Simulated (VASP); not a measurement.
# YS (Fm-3m) in VASP: a series of runs

Runs on YS. Level: PBEsol. Tasks: relaxation of cell and atoms.

Everything below comes from runs of VASP 6.6.1. Logs are shortened: lines on timing, memory, paths and dates and some standing lists are left out, and cuts for length are marked.

## 1. The cell of the first run

Symmetry: Fm-3m, No. 225, cubic system. Conventional cell: a = 5.461 Å, b = 5.461 Å, c = 5.461 Å, α = 90.00°, β = 90.00°, γ = 90.00°. Y (site symmetry m-3m) has 6 S at 2.73 Å within 3.6 Å. S (site symmetry m-3m) has 6 Y at 2.73 Å within 3.6 Å.

## 2. Relaxation of cell and atoms, PBEsol, target pressure 4 GPa, at which the enthalpy is minimised

File INCAR:

```
PREC = Accurate ; ENCUT = 600
EDIFF = 1E-6 ; ISMEAR = -1
SIGMA = 0.1 ; LREAL = F
LASPH = T ; NELM = 60
ALGO = Normal ; ISIF = 3
LWAVE = F ; LCHARG = F
GGA = PS ; IBRION = 2
NSW = 100 ; EDIFFG = -0.002
PSTRESS = 40.0
```

File KPOINTS:

```
regular mesh
0
Gamma
  16 16 16
```

File POSCAR:

```
YS
1.0
    0.0000000000      2.7305001199      2.7305001199
    2.7305001199      0.0000000000      2.7305001199
    2.7305001199      2.7305001199      0.0000000000
Y S
1 1
Direct
    0.5000000000      0.5000000000      0.5000000000
    0.0000000000      0.0000000000      0.0000000000
```

Potentials or basis: VASP PAW PBE potentials, release 64 (Y_sv, S).

Launch:

```sh
$ cat potpaw_PBE.64/Y_sv/POTCAR potpaw_PBE.64/S/POTCAR > POTCAR
$ mpirun -np 1 vasp_std > vasp.out
```

OUTCAR:

```text
PREC = Accurate
   ENCUT = 600
   EDIFF = 1E-6
   ISMEAR = -1
   LREAL = F
   LASPH = T
   NELM = 60
   ISIF = 3
   GGA = PS
   IBRION = 2
   NSW = 100
   EDIFFG = -0.002
   PSTRESS = 40.0

 ion  position               nearest neighbor table
   1  0.500  0.500  0.500-   2 2.73   2 2.73   2 2.73   2 2.73   2 2.73   2 2.73
   2  0.000  0.000  0.000-   1 2.73   1 2.73   1 2.73   1 2.73   1 2.73   1 2.73

  LATTYP: Found a face centered cubic cell.
 ALAT       =     5.4610002398

  Lattice vectors:

 A1 = (   0.0000000000,   2.7305001199,   2.7305001199)
 A2 = (   2.7305001199,   0.0000000000,   2.7305001199)
 A3 = (   2.7305001199,   2.7305001199,   0.0000000000)

Analysis of symmetry for initial positions (statically):
=====================================================================
 Subroutine PRICEL returns:
 Original cell was already a primitive cell.

 Routine SETGRP: Setting up the symmetry group for a
 face centered cubic supercell.

 Subroutine GETGRP returns: Found 48 space group operations
 (whereof 48 operations were pure point group operations)
 out of a pool of 48 trial point group operations.

The static configuration has the point symmetry O_h .

Analysis of symmetry for dynamics (positions and initial velocities):
=====================================================================
 Subroutine PRICEL returns:
 Original cell was already a primitive cell.

 Routine SETGRP: Setting up the symmetry group for a
 face centered cubic supercell.

 Subroutine GETGRP returns: Found 48 space group operations
 (whereof 48 operations were pure point group operations)
 out of a pool of 48 trial point group operations.

The dynamic configuration has the point symmetry O_h .

 Subroutine INISYM returns: Found 48 space group operations
 (whereof 48 operations are pure point group operations),
 and found     1 'primitive' translations

----------------------------------------------------------------------------------------

                                     Primitive cell

  volume of cell :      40.7152

  direct lattice vectors                    reciprocal lattice vectors
     0.000000000  2.730500120  2.730500120    -0.183116637  0.183116637  0.183116637
     2.730500120  0.000000000  2.730500120     0.183116637 -0.183116637  0.183116637
     2.730500120  2.730500120  0.000000000     0.183116637  0.183116637 -0.183116637

  length of vectors
     3.861510302  3.861510302  3.861510302     0.317167319  0.317167319  0.317167319

  position of ions in fractional coordinates (direct lattice)
     0.500000000  0.500000000  0.500000000
     0.000000000  0.000000000  0.000000000

  ion indices of the primitive-cell ions
   primitive index   ion index
                 1           1
                 2           2

----------------------------------------------------------------------------------------

 KPOINTS: regular mesh

Automatic generation of k-mesh.
 Grid dimensions read from file:
 generate k-points for:   16   16   16

 Generating k-lattice:

  Cartesian coordinates                     Fractional coordinates (reciprocal lattice)
    -0.011444790  0.011444790  0.011444790     0.062500000  0.000000000  0.000000000
     0.011444790 -0.011444790  0.011444790     0.000000000  0.062500000  0.000000000
     0.011444790  0.011444790 -0.011444790     0.000000000  0.000000000  0.062500000

  Length of vectors
     0.019822957  0.019822957  0.019822957

  Shift w.r.t. Gamma in fractional coordinates (k-lattice)
     0.000000000  0.000000000  0.000000000

 Subroutine IBZKPT returns following result:
 ===========================================

 Found    145 irreducible k-points:

 Following reciprocal coordinates:
            Coordinates               Weight
  0.000000  0.000000  0.000000      1.000000
  0.062500  0.000000  0.000000      8.000000
  0.125000  0.000000  0.000000      8.000000
  0.187500  0.000000  0.000000      8.000000
  0.250000  0.000000  0.000000      8.000000
  0.312500  0.000000  0.000000      8.000000
[... 16 lines left out ...]
 -0.125000  0.062500  0.000000     24.000000
 -0.062500  0.062500  0.000000     12.000000
 [... further k-points ...]
   k-points           NKPTS =    145   k-points in BZ     NKDIM =    145   number of bands    NBANDS=     12
   number of dos      NEDOS =    301   number of ions     NIONS =      2
   total plane-waves  NPLWV =  32768
   dimension x,y,z NGX =    32 NGY =   32 NGZ =   32
   dimension x,y,z NGXF=    64 NGYF=   64 NGZF=   64
   ions per type =               1   1
   NGX,Y,Z   is equivalent  to a cutoff of  13.78, 13.78, 13.78 a.u.
   NGXF,Y,Z  is equivalent  to a cutoff of  27.55, 27.55, 27.55 a.u.
 SYSTEM =  unknown system
   PREC   = accura    normal or accurate (medium, high low for compatibility)
   ISTART =      0    job   : 0-new  1-cont  2-samecut
   ICHARG =      2    charge: 1-file 2-atom 10-const
   ISPIN  =      1    spin polarized calculation?
   LNONCOLLINEAR =      F non collinear calculations
   LSORBIT =      F    spin-orbit coupling
   LASPH  =      T    aspherical Exc in radial PAW
   ENCUT  =  600.0 eV  44.10 Ry    6.64 a.u.   7.71  7.71  7.71*2*pi/ulx,y,z
   NELM   =     60;   NELMIN=  2; NELMDL= -5     # of ELM steps
   EDIFF  = 0.1E-05   stopping-criterion for ELM
   LREAL  =      F    real-space projection
   EDIFFG = -.2E-02   stopping-criterion for IOM
   NSW    =    100    number of steps for IOM
   IBRION =      2    ionic relax: 0-MD 1-quasi-New 2-CG
   NFREE  =      1    steps in history (QN), initial steepest desc. (CG)
   ISIF   =      3    stress and relaxation
   ISYM   =      2    0-nonsym 1-usesym 2-fastsym
   POTIM  = 0.5000    time-step for ionic-motion
   TEBEG  =    0.0;   TEEND  =   0.0 temperature during run
   PSTRESS=   40.0 pullay stress
   NELECT =      17.0000    total number of electrons
   NUPDOWN=      -1.0000    fix difference up-down
   EMIN   =  10.00;   EMAX   =-10.00  energy-range for DOS
   EFERMI =   0.00;   METHOD = LEGACY
   ISMEAR =    -1;   SIGMA  =   0.10  broadening in eV -4-tet -1-fermi 0-gaus
   EFERMI_NEDOS =   21; number of points for ismear=-14 and -15
   IALGO  =     38    algorithm
   IMIX   =      4    mixing-type and parameters
     AMIX     =   0.40;   BMIX     =  1.00
     AMIX_MAG =   1.60;   BMIX_MAG =  1.00
  volume/ion in A,a.u.               =      20.36       137.38
  Fermi-wavevector in a.u.,A,eV,Ry     =   1.223599  2.312266 20.370552  1.497193
  Thomas-Fermi vector in A             =   2.358704
   LORBIT       =      0    0 simple, 1 ext, 2 COOP (PROOUT), +10 PAW based schemes
   GGA     = PS    functional components
   LHFCALC =     F    Hartree Fock is set to
   AEXX    =    0.0000 exact exchange contribution
   IVDW    =     0    specifies the selected vdW correction
   LEPSILON=     F    determine dielectric tensor
   LRPA    =     F    only Hartree local field effects (RPA)
 conjugate gradient relaxation of ions
 non-spin polarized calculation
  energy-cutoff  :      600.00
  volume of cell :       40.72
 maximum number of plane-waves:      1380
   NGX = 15   NGY = 15   NGZ = 15

--------------------------------------- Ionic step        1  -------------------------------------------

 number of electron      17.0000001 magnetization

 Free energy of the ion-electron system (eV)
  ---------------------------------------------------
  ext. energy  EPLUGINS =         0.00000000
  ---------------------------------------------------
  free energy    TOTEN  =       -15.48978050 eV

  energy without entropy =      -15.46189821  energy(sigma->0) =      -15.47583935

------------------------ aborting loop because EDIFF is reached ----------------------------------------

  FORCE on cell =-STRESS in cart. coord.  units (eV):
  Direction    XX          YY          ZZ          XY          YZ          ZX
  --------------------------------------------------------------------------------------
  -------------------------------------------------------------------------------------
  Total       -0.0146218     -0.0146218     -0.0146218      0.0000000     -0.0000000      0.0000000
  in kB       -0.5753792     -0.5753792     -0.5753792      0.0000000     -0.0000000      0.0000000
  external PRESSURE =     -40.5753792 kB  Pullay stress =      40.0000000 kB

 VOLUME and BASIS-vectors are now :
 -----------------------------------------------------------------------------
  energy-cutoff  :      600.00
  volume of cell :       40.72
      direct lattice vectors                 reciprocal lattice vectors
     0.000000000  2.730500120  2.730500120    -0.183116637  0.183116637  0.183116637
     2.730500120  0.000000000  2.730500120     0.183116637 -0.183116637  0.183116637
     2.730500120  2.730500120  0.000000000     0.183116637  0.183116637 -0.183116637
[... 160 lines left out ...]
  FREE ENERGIE OF THE ION-ELECTRON SYSTEM (eV)
  ---------------------------------------------------
  free  energy   TOTEN  =       -15.4728286674 eV

  energy  without entropy=      -15.4461809077  energy(sigma->0) =      -15.45950479

  enthalpy is  TOTEN    =       -14.4922591231 eV   P V=        0.9805695443

--------------------------------------- Ionic step        6  -------------------------------------------

 number of electron      17.0000001 magnetization

 Free energy of the ion-electron system (eV)
  ---------------------------------------------------
  ext. energy  EPLUGINS =         0.00000000
  ---------------------------------------------------
  free energy    TOTEN  =       -15.47252778 eV

  energy without entropy =      -15.44589170  energy(sigma->0) =      -15.45920974

 E-fermi :   7.1171     XC(G=0): -10.9183

 val. band max:        7.1084004542   @ k =  -0.4375   0.3125   0.1250
 cond. band min:       7.1254224875   @ k =   0.0625   0.0625   0.0000
 fundamental gap:      0.0170220333
 Fermi energy:         7.1171288428

 k-point     1 :       0.0000    0.0000    0.0000
  band No.  band energies     occupation
      1     -35.9489      2.00000
      2     -15.9113      2.00000
      3     -15.9113      2.00000
      4     -15.9113      2.00000
      5      -8.1297      2.00000
      6       3.7608      2.00000
      7       3.7608      2.00000
      8       3.7608      2.00000
      9       6.8877      1.81680
     10       6.8877      1.81680
     11       6.8877      1.81680
     12       7.7893      0.00241

 k-point     2 :       0.0625    0.0000    0.0000
  band No.  band energies     occupation
      1     -35.9474      2.00000
      2     -15.9347      2.00000
      3     -15.9129      2.00000
      4     -15.9129      2.00000
      5      -8.0769      2.00000
      6       3.5077      2.00000
      7       3.6229      2.00000
      8       3.6229      2.00000
      9       6.9525      1.67690
     10       6.9769      1.60504
     11       6.9769      1.60504
     12       7.9962      0.00030
[... 316 lines left out ...]
 k-point    24 :      -0.0625    0.0625    0.0000
  band No.  band energies     occupation
      1     -35.9450      2.00000
      2     -15.9673      2.00000
      3     -15.9234      2.00000
      4     -15.9117      2.00000
      5      -7.9926      2.00000
      6       3.0972      2.00000
      7       3.3563      2.00000
      8       3.5741      2.00000
      9       6.9747      1.61188
     10       7.0137      1.47545
     11       7.2924      0.29532
     12       8.0272      0.00022

 [... further k-points ...]

------------------------ aborting loop because EDIFF is reached ----------------------------------------

  FORCE on cell =-STRESS in cart. coord.  units (eV):
  Direction    XX          YY          ZZ          XY          YZ          ZX
  --------------------------------------------------------------------------------------
  -------------------------------------------------------------------------------------
  Total        0.9764641      0.9764641      0.9764641     -0.0000000     -0.0000000      0.0000000
  in kB       39.8448370     39.8448370     39.8448370     -0.0000000     -0.0000000      0.0000000
  external PRESSURE =      -0.1551630 kB  Pullay stress =      40.0000000 kB

 VOLUME and BASIS-vectors are now :
 -----------------------------------------------------------------------------
  energy-cutoff  :      600.00
  volume of cell :       39.26
      direct lattice vectors                 reciprocal lattice vectors
    -0.000000000  2.697666595  2.697666595    -0.185345365  0.185345365  0.185345365
     2.697666595  0.000000000  2.697666595     0.185345365 -0.185345365  0.185345365
     2.697666595  2.697666595  0.000000000     0.185345365  0.185345365 -0.185345365

 POSITION                                       TOTAL-FORCE (eV/Angst)
 -----------------------------------------------------------------------------------
      2.69767      2.69767      2.69767        -0.000000     -0.000000      0.000000
      2.69767      2.69767      5.39533         0.000000      0.000000     -0.000000
 -----------------------------------------------------------------------------------
    total drift:                               -0.000000     -0.000000     -0.000000

  FREE ENERGIE OF THE ION-ELECTRON SYSTEM (eV)
  ---------------------------------------------------
  free  energy   TOTEN  =       -15.4725277848 eV

  energy  without entropy=      -15.4458917009  energy(sigma->0) =      -15.45920974

  enthalpy is  TOTEN    =       -14.4922611364 eV   P V=        0.9802666484

 reached required accuracy - stopping structural energy minimisation
```

It took 1.7 min on 1 thread of Intel Xeon 6975P-C (Granite Rapids), shared host; peak memory 0.27 GiB.

What came out:

```yaml
Free_energy: -15.4725 eV
Relaxed_volume: 19.63 Å³/atom
Relaxed_cell: a = 3.815 Å, b = 3.815 Å, c = 3.815 Å, α = 60.00°, β = 60.00°, γ = 60.00°
Space_group_after_relaxing_to_0.1_Å: Fm-3m (No. 225)
Energy_change_on_relaxing_the_run_minimises_the_enthalpy: +8.6 meV/atom
Ionic_steps: 6
Pressure_after_relaxing: 4.0 GPa
Band_gap_on_the_k_mesh: zero (an odd number of electrons rules out a gap without spin polarisation)
```

The path:
```
step  energy change (eV)  largest force (eV/Å)  pressure (GPa)  volume (Å³)
   1              0.0000                0.0000           -0.06        40.72
   2              0.0782                0.0000            9.10        37.75
   3              0.0171                0.0000            3.97        39.27
   4              0.0178                0.0000            4.05        39.24
   5              0.0170                0.0000            3.97        39.28
   6              0.0173                0.0000            3.98        39.26
```

Final structure:
```cif
data_structure
_symmetry_space_group_name_H-M 'P 1'
_symmetry_Int_Tables_number 1
_cell_length_a 3.8151
_cell_length_b 3.8151
_cell_length_c 3.8151
_cell_angle_alpha 60.000
_cell_angle_beta 60.000
_cell_angle_gamma 60.000
_cell_volume 39.26
loop_
_atom_site_label
_atom_site_type_symbol
_atom_site_fract_x
_atom_site_fract_y
_atom_site_fract_z
_atom_site_occupancy
Y1 Y 0.50000 0.50000 0.50000 1
S1 S 0.00000 0.00000 0.00000 1
```

Levels at points of the mesh, in eV from the Fermi level:
```tsv
k point	band 5	band 6	band 7	band 8	band 9	band 10	band 11	band 12
(0.00, 0.00, 0.00)	-15.25	-3.36	-3.36	-3.36	-0.23	-0.23	-0.23	0.67
(0.50, 0.00, 0.00)	-13.73	-7.31	-5.38	-5.38	2.13	2.93	3.00	3.00
(0.50, 0.50, 0.00)	-14.57	-5.52	-4.07	-4.07	-2.52	2.02	3.51	4.12
```

Caveat: the cell is relaxed towards a set pressure, so the run minimises the enthalpy, not the energy; the PAW data sets were made with another functional, which shifts forces and pressure a little; an odd number of electrons without spin polarisation forces a metal; a magnetic or distorted state may lie lower.

## 3. Relaxation of cell and atoms, PBEsol, target pressure 7 GPa, at which the enthalpy is minimised

File INCAR:

```
SYSTEM = YS
  PREC = Accurate
  ENCUT = 600
  EDIFF = 1E-6
  ISMEAR = -1
  SIGMA = 0.1
  LREAL = .FALSE.
  LASPH = .TRUE.
  NELM = 100
  ALGO = Normal
  ISIF = 3
  LWAVE = .FALSE.
  LCHARG = .FALSE.
  GGA = PS
  IBRION = 2
  NSW = 100
  EDIFFG = -0.002
  PSTRESS = 70.0
```

File KPOINTS:

```
Automatic mesh
0
G
  16 16 16
  0 0 0
```

POSCAR is that of step 2.

Potentials or basis: VASP PAW PBE potentials, release 64 (Y_sv, S).

Launch:

```sh
$ cat potpaw_PBE.64/Y_sv/POTCAR potpaw_PBE.64/S/POTCAR > POTCAR
$ mpirun -np 1 vasp_std > vasp.out
```

It took 1.7 min on 1 thread of Intel Xeon 6975P-C (Granite Rapids), shared host; peak memory 0.28 GiB.

It converged, with:

| Item | Value |
| --- | --- |
| Free energy | -15.4410 eV |
| Relaxed volume | 19.17 Å³/atom |
| Relaxed cell | a = 3.785 Å, b = 3.785 Å, c = 3.785 Å, α = 60.00°, β = 60.00°, γ = 60.00° |
| Space group after relaxing (to 0.1 Å) | Fm-3m (No. 225) |
| Energy change on relaxing (the run minimises the enthalpy) | +24.4 meV/atom |
| Ionic steps | 6 |
| Pressure after relaxing | 7.0 GPa |
| Band gap on the k mesh | zero (an odd number of electrons rules out a gap without spin polarisation) |

Step by step:
```tsv
step	energy change (eV)	largest force (eV/Å)	pressure (GPa)	volume (Å³)
1	0.0000	0.0000	-0.06	40.72
2	0.2534	0.0000	18.09	35.66
3	0.0472	0.0000	6.88	38.38
4	0.0492	0.0000	7.03	38.33
5	0.0485	0.0000	6.98	38.35
6	0.0488	0.0000	7.00	38.34
```

Final structure:
```cif
data_structure
_symmetry_space_group_name_H-M 'P 1'
_symmetry_Int_Tables_number 1
_cell_length_a 3.7849
_cell_length_b 3.7849
_cell_length_c 3.7849
_cell_angle_alpha 60.000
_cell_angle_beta 60.000
_cell_angle_gamma 60.000
_cell_volume 38.34
loop_
_atom_site_label
_atom_site_type_symbol
_atom_site_fract_x
_atom_site_fract_y
_atom_site_fract_z
_atom_site_occupancy
Y1 Y 0.50000 0.50000 0.50000 1
S1 S 0.00000 0.00000 0.00000 1
```

Levels at points of the mesh, in eV from the Fermi level:
| k point | band 6 | band 7 | band 8 | band 9 | band 10 | band 11 | band 12 |
| --- | --- | --- | --- | --- | --- | --- | --- |
| (0.00, 0.00, 0.00) | -3.33 | -3.33 | -3.33 | -0.25 | -0.25 | -0.25 | 0.68 |
| (0.50, 0.00, 0.00) | -7.39 | -5.43 | -5.43 | 2.19 | 3.05 | 3.10 | 3.10 |
| (0.50, 0.50, 0.00) | -5.51 | -4.05 | -4.05 | -2.60 | 2.07 | 3.68 | 4.25 |

Caveat: the cell is relaxed towards a set pressure, so the run minimises the enthalpy, not the energy; the PAW data sets were made with another functional, which shifts forces and pressure a little; an odd number of electrons without spin polarisation forces a metal; a magnetic or distorted state may lie lower.

(Continued in part 2 of 2.)

The gap in the log of VASP goes by the Fermi energy; the results here count the filled bands.